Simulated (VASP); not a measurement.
# KAlH4: NMR shieldings, part 2 of 3

Wanted: the shieldings and field gradients at the nuclei of KAlH4. The cell has space group Pnma. The start is a cell from a database of measured crystal structures.

VASP 6.6.1, plane waves and PAW; the level of theory is named at each step.

So far. Step 2 (Ground state): The cell has a gap of 4.67 eV on this mesh. Forces of up to 0.46 eV/Å remain in these settings, with PBE data sets under LDA.

## Step 3: Shielding tensors

This step: chemical shifts by linear response (GIPAW), LDA; plane waves and PAW (K_sv, Al, H) (VASP 6.6.1).

LCHIMAG computes the induced currents by linear response. It needs tightly converged orbitals and a cutoff well above the default; LEFG adds the field gradients at no cost.

Input file INCAR:

```
SYSTEM = KAlH4
PREC = Accurate
ENCUT = 340
EDIFF = 1E-08
NELM = 100
ISMEAR = 0
SIGMA = 0.01
LREAL = Auto
ALGO = Fast
GGA = CA
NBANDS = 56
LWAVE = .FALSE.
LCHARG = .FALSE.
KPAR = 4
LCHIMAG = .TRUE.
LEFG = .TRUE.
DQ = 0.001
ICHIBARE = 1
LNMR_SYM_RED = .TRUE.
```

Input file POSCAR:

```
KAlH4
1.0
    8.8230000000      0.0000000000      0.0000000000
    0.0000000000      5.8590000000      0.0000000000
    0.0000000000      0.0000000000      7.3870000000
K Al H
4 4 16
Direct
    0.8280000000      0.7500000000      0.8350000000
    0.1720000000      0.2500000000      0.1650000000
    0.6720000000      0.2500000000      0.3350000000
    0.3280000000      0.7500000000      0.6650000000
    0.5710000000      0.2500000000      0.8230000000
    0.4290000000      0.7500000000      0.1770000000
    0.9290000000      0.7500000000      0.3230000000
    0.0710000000      0.2500000000      0.6770000000
    0.5870000000      0.7500000000      0.0640000000
    0.4130000000      0.2500000000      0.9360000000
    0.9130000000      0.2500000000      0.5640000000
    0.0870000000      0.7500000000      0.4360000000
    0.9400000000      0.9740000000      0.1930000000
    0.0600000000      0.4740000000      0.8070000000
    0.5600000000      0.0260000000      0.6930000000
    0.4400000000      0.5260000000      0.3070000000
    0.0600000000      0.0260000000      0.8070000000
    0.9400000000      0.5260000000      0.1930000000
    0.4400000000      0.9740000000      0.3070000000
    0.5600000000      0.4740000000      0.6930000000
    0.2170000000      0.2500000000      0.5440000000
    0.7830000000      0.7500000000      0.4560000000
    0.2830000000      0.7500000000      0.0440000000
    0.7170000000      0.2500000000      0.9560000000
```

Input file KPOINTS:

```
Automatic mesh
0
Gamma
2 4 4
0 0 0
```

The projector-augmented-wave data sets are K_sv, Al and H (LDA family, release 64).

On the command line:

```
$ mpirun -np 8 vasp_std
```

The program printed:

```text
[banner, memory and clock lines left out]
running    8 mpi-ranks, on    1 nodes
 distrk:  each k-point on    2 cores,    4 groups
 distr:  one band on    1 cores,    2 groups

 POSCAR found type information on POSCAR K AlH
 POSCAR found :  3 types and      24 ions
|                                                                             |
|           W    W    AA    RRRRR   N    N  II  N    N   GGGG   !!!           |
|           W    W   A  A   R    R  NN   N  II  NN   N  G    G  !!!           |
|           W    W  A    A  R    R  N N  N  II  N N  N  G       !!!           |
|           W WW W  AAAAAA  RRRRR   N  N N  II  N  N N  G  GGG   !            |
|           WW  WW  A    A  R   R   N   NN  II  N   NN  G    G                |
|           W    W  A    A  R    R  N    N  II  N    N   GGGG   !!!           |
|                                                                             |
|     For optimal performance we recommend to set                             |
|       NCORE = 2 up to number-of-cores-per-socket                            |
|     NCORE specifies how many cores store one orbital (NPAR=cpu/NCORE).      |
|     This setting can greatly improve the performance of VASP for DFT.       |
|     The default, NCORE=1 might be grossly inefficient on modern             |
|     multi-core architectures or massively parallel machines. Do your        |
|     Unfortunately you need to use the default for GW and RPA                |
|     calculations (for HF NCORE is supported but not extensively tested      |
|     yet).                                                                   |
|                                                                             |

 LDA part: xc-table for (Slater(with rela. corr.)+CA(PZ))
 , standard interpolation
 POSCAR, INCAR and KPOINTS ok, starting setup
 FFT: planning ... GRIDC
 FFT: planning ... GRID_SOFT
 FFT: planning ... GRID
 WAVECAR not read
 entering main loop
       N       E                     dE             d eps       ncg     rms          rms(c)
DAV:   1     0.222967020386E+03    0.22297E+03   -0.20305E+04  2016   0.687E+02
DAV:   2    -0.630625581369E+02   -0.28603E+03   -0.27705E+03  2312   0.218E+02
DAV:   3    -0.868687626546E+02   -0.23806E+02   -0.23701E+02  3024   0.509E+01
DAV:   4    -0.878386660378E+02   -0.96990E+00   -0.96644E+00  3192   0.930E+00
DAV:   5    -0.878752862233E+02   -0.36620E-01   -0.36616E-01  2832   0.153E+00    0.141E+01
RMM:   6    -0.828912608769E+02    0.49840E+01   -0.26946E+00  2580   0.346E+00    0.800E+00
RMM:   7    -0.810612160309E+02    0.18300E+01   -0.54267E+00  3124   0.474E+00    0.237E+00
RMM:   8    -0.810834735148E+02   -0.22257E-01   -0.23536E-01  3011   0.146E+00    0.667E-01
RMM:   9    -0.810776359450E+02    0.58376E-02   -0.97812E-02  3157   0.694E-01    0.166E-01
RMM:  10    -0.810808839501E+02   -0.32480E-02   -0.34117E-02  3720   0.392E-01    0.104E-01
RMM:  11    -0.810816096067E+02   -0.72566E-03   -0.59906E-03  3485   0.176E-01    0.587E-02
RMM:  12    -0.810819487927E+02   -0.33919E-03   -0.28380E-03  3786   0.110E-01    0.292E-02
RMM:  13    -0.810821022906E+02   -0.15350E-03   -0.12930E-03  3855   0.705E-02    0.130E-02
RMM:  14    -0.810821814443E+02   -0.79154E-04   -0.61092E-04  3861   0.483E-02    0.101E-02
RMM:  15    -0.810822228664E+02   -0.41422E-04   -0.30187E-04  3934   0.332E-02    0.502E-03
RMM:  16    -0.810822424917E+02   -0.19625E-04   -0.14866E-04  3923   0.233E-02    0.218E-03
RMM:  17    -0.810822527265E+02   -0.10235E-04   -0.76381E-05  3943   0.165E-02    0.143E-03
 num prob  num prob RMM:  18    -0.810822580841E+02   -0.53576E-05   -0.39959E-05  3892   0.117E-02    0.800E-04
 num prob  num prob RMM:  19    -0.810822609133E+02   -0.28292E-05   -0.21278E-05  3883   0.844E-03    0.236E-04
 num prob  num prob WARNING in EDDRMM: call to ZHEGV failed, returncode =   8  4     16
 num prob  num prob  num prob  num prob  num prob  num prob  num prob WARNING in EDDRMM: call to ZHEGV failed, returncode =   8  4     11
 num prob  num prob  num prob RMM:  20    -0.810822624757E+02   -0.15624E-05   -0.11581E-05  3630   0.608E-03    0.662E-04
 num prob  num prob  num prob  num prob  num prob RMM:  21    -0.810822634292E+02   -0.95349E-06   -0.65992E-06  3722   0.458E-03    0.242E-03
 num prob  num prob  num prob  num prob  num prob  num prob  num prob  num prob  num prob  num prob  num prob  num prob  num prob  num prob  num prob  num prob RMM:  22    -0.810822638551E+02   -0.42587E-06   -0.36065E-06  3501   0.338E-03    0.187E-03
 num prob  num prob  num prob  num prob  num prob  num prob  num prob  num prob  num prob  num prob  num prob  num prob  num prob  num prob  num prob  num prob  num prob  num prob  num prob  num prob  num prob  num prob RMM:  23    -0.810822640912E+02   -0.23608E-06   -0.19690E-06  3170   0.259E-03    0.155E-03
 num prob  num prob  num prob  num prob  num prob  num prob  num prob  num prob  num prob  num prob  num prob  num prob  num prob  num prob  num prob  num prob  num prob  num prob  num prob  num prob  num prob  num prob  num prob  num prob  num prob  num prob  num prob  num prob  num prob  num prob RMM:  24    -0.810822642354E+02   -0.14427E-06   -0.11658E-06  3105   0.213E-03    0.148E-03
 num prob  num prob  num prob  num prob  num prob  num prob  num prob  num prob  num prob  num prob  num prob WARNING in EDDRMM: call to ZHEGV failed, returncode =   8  4     25
 num prob  num prob  num prob  num prob  num prob  num prob  num prob  num prob  num prob  num prob  num prob  num prob  num prob  num prob  num prob  num prob  num prob  num prob  num prob RMM:  25    -0.810822643187E+02   -0.83225E-07   -0.69311E-07  2958   0.173E-03    0.138E-03
 num prob  num prob  num prob  num prob  num prob  num prob  num prob  num prob  num prob  num prob  num prob  num prob  num prob WARNING in EDDRMM: call to ZHEGV failed, returncode =   8  4     13
 num prob  num prob  num prob  num prob  num prob  num prob  num prob  num prob  num prob  num prob  num prob  num prob  num prob  num prob  num prob  num prob  num prob  num prob  num prob  num prob  num prob RMM:  26    -0.810822643672E+02   -0.48541E-07   -0.36914E-07  2835   0.148E-03    0.144E-03
 num prob  num prob  num prob  num prob  num prob  num prob  num prob  num prob  num prob  num prob  num prob  num prob  num prob  num prob  num prob  num prob  num prob  num prob  num prob  num prob  num prob  num prob  num prob  num prob  num prob  num prob  num prob  num prob  num prob  num prob  num prob  num prob  num prob  num prob  num prob  num prob  num prob  num prob  num prob  num prob  num prob  num prob WARNING in EDDRMM: call to ZHEGV failed, returncode =   6  3     22
[...]
RLQ:   7    -0.232990517213E+01   -0.17620E-08   -0.21405E-09  2779   0.172E-04
BDIR= 3  IDIR= 1  IQ= -1
DAV:   1    -0.139632190167E+04   -0.13963E+04   -0.35400E-02  2488   0.681E-01
DAV:   2    -0.139632248652E+04   -0.58484E-03   -0.58484E-03  2856   0.216E-01
DAV:   3    -0.139632251325E+04   -0.26730E-04   -0.26730E-04  2976   0.424E-02
DAV:   4    -0.139632251366E+04   -0.41413E-06   -0.41407E-06  2952   0.604E-03
DAV:   5    -0.139632251367E+04   -0.10143E-07   -0.10136E-07  2856   0.807E-04
DAV:   6    -0.139632251367E+04   -0.14211E-09   -0.13359E-09  1760   0.132E-04
       N       E                     dE             d eps       ncg     rms
RMM:   1    -0.211916195941E+03   -0.21192E+03   -0.26478E+02  4027   0.531E+01
RMM:   2    -0.215460317179E+03   -0.35441E+01   -0.17232E+01  4469   0.766E+00
RMM:   3    -0.215674604217E+03   -0.21429E+00   -0.52715E-01  4422   0.142E+00
RMM:   4    -0.215689704730E+03   -0.15101E-01   -0.53482E-02  4500   0.353E-01
RMM:   5    -0.215690751307E+03   -0.10466E-02   -0.26195E-03  4452   0.884E-02
RMM:   6    -0.215690817576E+03   -0.66269E-04   -0.24654E-04  4546   0.231E-02
RMM:   7    -0.215690822146E+03   -0.45705E-05   -0.12127E-05  4299   0.540E-03
RMM:   8    -0.215690822470E+03   -0.32351E-06   -0.12755E-06  3849   0.147E-03
RMM:   9    -0.215690822492E+03   -0.21822E-07   -0.61655E-08  3211   0.394E-04
RMM:  10    -0.215690822493E+03   -0.14691E-08   -0.60208E-09  2834   0.175E-04
BDIR= 3  IDIR= 1  IQ=  0
DAV:   1    -0.139632252129E+04   -0.13963E+04   -0.38585E-07  2408   0.825E-04
DAV:   2    -0.139632252129E+04   -0.39608E-09   -0.47223E-09  1832   0.218E-04
       N       E                     dE             d eps       ncg     rms
RMM:   1    -0.211917239983E+03   -0.21192E+03   -0.26478E+02  4024   0.531E+01
RMM:   2    -0.215461486634E+03   -0.35442E+01   -0.17233E+01  4468   0.766E+00
RMM:   3    -0.215675738943E+03   -0.21425E+00   -0.52712E-01  4420   0.142E+00
RMM:   4    -0.215690836774E+03   -0.15098E-01   -0.53471E-02  4499   0.353E-01
RMM:   5    -0.215691883107E+03   -0.10463E-02   -0.26188E-03  4445   0.884E-02
RMM:   6    -0.215691949377E+03   -0.66270E-04   -0.24661E-04  4529   0.231E-02
RMM:   7    -0.215691953948E+03   -0.45712E-05   -0.12127E-05  4281   0.540E-03
RMM:   8    -0.215691954272E+03   -0.32353E-06   -0.12757E-06  3830   0.147E-03
RMM:   9    -0.215691954294E+03   -0.21818E-07   -0.61653E-08  3189   0.394E-04
RMM:  10    -0.215691954295E+03   -0.14697E-08   -0.60281E-09  2822   0.175E-04
BDIR= 3  IDIR= 1  IQ=  1
DAV:   1    -0.139632190043E+04   -0.13963E+04   -0.35401E-02  2488   0.681E-01
DAV:   2    -0.139632248652E+04   -0.58608E-03   -0.58608E-03  2824   0.216E-01
DAV:   3    -0.139632251325E+04   -0.26731E-04   -0.26731E-04  2992   0.424E-02
DAV:   4    -0.139632251366E+04   -0.41433E-06   -0.41437E-06  2928   0.604E-03
DAV:   5    -0.139632251367E+04   -0.10238E-07   -0.10138E-07  2872   0.807E-04
DAV:   6    -0.139632251367E+04   -0.10823E-09   -0.13444E-09  1752   0.131E-04
       N       E                     dE             d eps       ncg     rms
RMM:   1    -0.211916194869E+03   -0.21192E+03   -0.26478E+02  4027   0.531E+01
RMM:   2    -0.215460317088E+03   -0.35441E+01   -0.17232E+01  4469   0.766E+00
RMM:   3    -0.215674604202E+03   -0.21429E+00   -0.52715E-01  4422   0.142E+00
RMM:   4    -0.215689704735E+03   -0.15101E-01   -0.53483E-02  4501   0.353E-01
RMM:   5    -0.215690751312E+03   -0.10466E-02   -0.26195E-03  4451   0.884E-02
RMM:   6    -0.215690817582E+03   -0.66270E-04   -0.24654E-04  4548   0.231E-02
RMM:   7    -0.215690822152E+03   -0.45706E-05   -0.12127E-05  4299   0.540E-03
RMM:   8    -0.215690822476E+03   -0.32351E-06   -0.12755E-06  3851   0.147E-03
RMM:   9    -0.215690822498E+03   -0.21822E-07   -0.61654E-08  3211   0.394E-04
RMM:  10    -0.215690822499E+03   -0.14691E-08   -0.60211E-09  2835   0.175E-04
BDIR= 3  IDIR= 2  IQ= -1
DAV:   1    -0.139630868504E+04   -0.13963E+04   -0.35862E-02  2464   0.679E-01
DAV:   2    -0.139630926582E+04   -0.58079E-03   -0.58078E-03  2776   0.214E-01
DAV:   3    -0.139630928911E+04   -0.23292E-04   -0.23292E-04  2984   0.395E-02
DAV:   4    -0.139630928953E+04   -0.41876E-06   -0.41868E-06  2832   0.572E-03
DAV:   5    -0.139630928954E+04   -0.90690E-08   -0.90194E-08  2768   0.768E-04
       N       E                     dE             d eps       ncg     rms
RMM:   1    -0.211471511975E+03   -0.21147E+03   -0.26225E+02  4035   0.534E+01
RMM:   2    -0.215287613086E+03   -0.38161E+01   -0.18953E+01  4531   0.806E+00
RMM:   3    -0.215542601603E+03   -0.25499E+00   -0.62137E-01  4471   0.157E+00
RMM:   4    -0.215562030872E+03   -0.19429E-01   -0.73530E-02  4558   0.407E-01
RMM:   5    -0.215563346940E+03   -0.13161E-02   -0.29224E-03  4550   0.100E-01
RMM:   6    -0.215563428518E+03   -0.81578E-04   -0.31888E-04  4700   0.266E-02
RMM:   7    -0.215563434282E+03   -0.57642E-05   -0.12241E-05  4495   0.595E-03
RMM:   8    -0.215563434612E+03   -0.32986E-06   -0.13260E-06  4039   0.156E-03
RMM:   9    -0.215563434634E+03   -0.22117E-07   -0.54523E-08  3400   0.411E-04
RMM:  10    -0.215563434635E+03   -0.13515E-08   -0.49708E-09  2853   0.177E-04
BDIR= 3  IDIR= 2  IQ=  0
DAV:   1    -0.139632252129E+04   -0.13963E+04   -0.38585E-07  2408   0.825E-04
DAV:   2    -0.139632252129E+04   -0.46430E-09   -0.47204E-09  1832   0.219E-04
       N       E                     dE             d eps       ncg     rms
RMM:   1    -0.211469728196E+03   -0.21147E+03   -0.26227E+02  4037   0.534E+01
RMM:   2    -0.215286038085E+03   -0.38163E+01   -0.18960E+01  4529   0.806E+00
RMM:   3    -0.215540644466E+03   -0.25461E+00   -0.62024E-01  4470   0.157E+00
RMM:   4    -0.215560034528E+03   -0.19390E-01   -0.73402E-02  4545   0.406E-01
RMM:   5    -0.215561347673E+03   -0.13131E-02   -0.29180E-03  4508   0.100E-01
RMM:   6    -0.215561428859E+03   -0.81187E-04   -0.31653E-04  4626   0.263E-02
RMM:   7    -0.215561434581E+03   -0.57212E-05   -0.12161E-05  4429   0.588E-03
RMM:   8    -0.215561434908E+03   -0.32754E-06   -0.13170E-06  3950   0.155E-03
RMM:   9    -0.215561434930E+03   -0.22119E-07   -0.54768E-08  3366   0.412E-04
RMM:  10    -0.215561434932E+03   -0.13605E-08   -0.49770E-09  2829   0.178E-04
BDIR= 3  IDIR= 2  IQ=  1
DAV:   1    -0.139633514239E+04   -0.13963E+04   -0.35870E-02  2464   0.679E-01
DAV:   2    -0.139633572195E+04   -0.57956E-03   -0.57956E-03  2784   0.214E-01
DAV:   3    -0.139633574435E+04   -0.22402E-04   -0.22402E-04  2968   0.390E-02
DAV:   4    -0.139633574477E+04   -0.41429E-06   -0.41417E-06  2848   0.567E-03
DAV:   5    -0.139633574477E+04   -0.82582E-08   -0.83096E-08  2768   0.742E-04
       N       E                     dE             d eps       ncg     rms
RMM:   1    -0.211465764694E+03   -0.21147E+03   -0.26230E+02  4034   0.534E+01
RMM:   2    -0.215282110404E+03   -0.38163E+01   -0.18966E+01  4531   0.806E+00
RMM:   3    -0.215536420029E+03   -0.25431E+00   -0.61919E-01  4471   0.157E+00
RMM:   4    -0.215555777147E+03   -0.19357E-01   -0.73306E-02  4558   0.406E-01
RMM:   5    -0.215557089332E+03   -0.13122E-02   -0.29226E-03  4549   0.100E-01
RMM:   6    -0.215557170889E+03   -0.81557E-04   -0.31822E-04  4698   0.266E-02
RMM:   7    -0.215557176631E+03   -0.57422E-05   -0.12214E-05  4497   0.594E-03
RMM:   8    -0.215557176960E+03   -0.32852E-06   -0.13211E-06  4030   0.156E-03
RMM:   9    -0.215557176982E+03   -0.22121E-07   -0.54734E-08  3401   0.411E-04
RMM:  10    -0.215557176983E+03   -0.13564E-08   -0.49679E-09  2849   0.177E-04
       N       E                     dE             d eps       ncg     rms
RLQ:   1    -0.227230538654E+01   -0.22723E+01   -0.29031E+01  2659   0.284E+01
RLQ:   2    -0.232892943333E+01   -0.56624E-01   -0.46080E-02  4071   0.545E-01
RLQ:   3    -0.232913353185E+01   -0.20410E-03   -0.42591E-04  4230   0.515E-02
RLQ:   4    -0.232914707116E+01   -0.13539E-04   -0.53092E-05  4314   0.128E-02
RLQ:   5    -0.232914804502E+01   -0.97386E-06   -0.24737E-06  4154   0.279E-03
RLQ:   6    -0.232914808666E+01   -0.41647E-07   -0.10768E-07  3843   0.627E-04
RLQ:   7    -0.232914808820E+01   -0.15347E-08   -0.22900E-09  2807   0.168E-04
```

Elapsed: 12 min, on 8 MPI ranks of Intel Xeon 6975P-C (Granite Rapids), shared host; peak memory 4.7 GiB.

(Part 2 of 3 ends here.)

[Lines on the potential files, build, host, timing and source positions are cut from VASP's logs without a mark.]

[Logs are printed without paths, hosts, clocks, repeated set-up lines and the standing remarks that a program may print on its own settings, such as how far it seeks lower states.]

[Hosts, paths, dates, database ids (printed as entryN), source tags and the programs' standing remarks are cut or masked in the printed files.]
